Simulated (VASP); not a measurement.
Cr3As, 4 atoms in the cell. Symmetry: Fm-3m, No. 225, cubic system. Conventional cell: a = 5.775 Å, b = 5.775 Å, c = 5.775 Å, α = 90.00°, β = 90.00°, γ = 90.00°. Around As (site symmetry m-3m) lie 8 Cr at 2.50 Å. Cr (site symmetry m-3m) has 8 Cr at 2.50 Å as nearest neighbours. Cr (site symmetry -43m) is surrounded by 4 As at 2.50 Å and 4 Cr at 2.50 Å. The cell comes from a database or a generator and needn't be the stable form of this composition.

| Property | Result |
| --- | --- |
| Program | VASP 6.6.1 |
| Task | single point |
| Functional | PBE |
| Potentials or basis | VASP PAW PBE potentials, release 64 (As, Cr_pv) |
| Cutoff | 520 eV |
| k mesh | 8 × 8 × 8 |
| Occupations | fermi-dirac, width 0.05 eV |
| Spin | collinear spin, ferromagnetic start |
| Starting moments | [0.0, 3.0, 3.0, 3.0] μB |
| Further INCAR settings | ALGO = Normal; EDIFF = 1e-07; NBANDS = 32 |

Potentials or basis: VASP PAW PBE potentials, release 64 (As, Cr_pv).

The run is started by

```sh
$ cat potpaw_PBE.64/As/POTCAR potpaw_PBE.64/Cr_pv/POTCAR > POTCAR
$ mpirun -np 1 vasp_std > vasp.out
```

Hardware: 1 thread of Intel(R) Xeon(R) 6975P-C (Granite Rapids), on a shared host.

**Question.** Estimate the wall time of this run.

**Answer.** Run time: 100 s on 1 thread of Intel(R) Xeon(R) 6975P-C (Granite Rapids), with other jobs on the host, peak memory 0.23 GiB. Counts: scf iterations 27, k points 29.
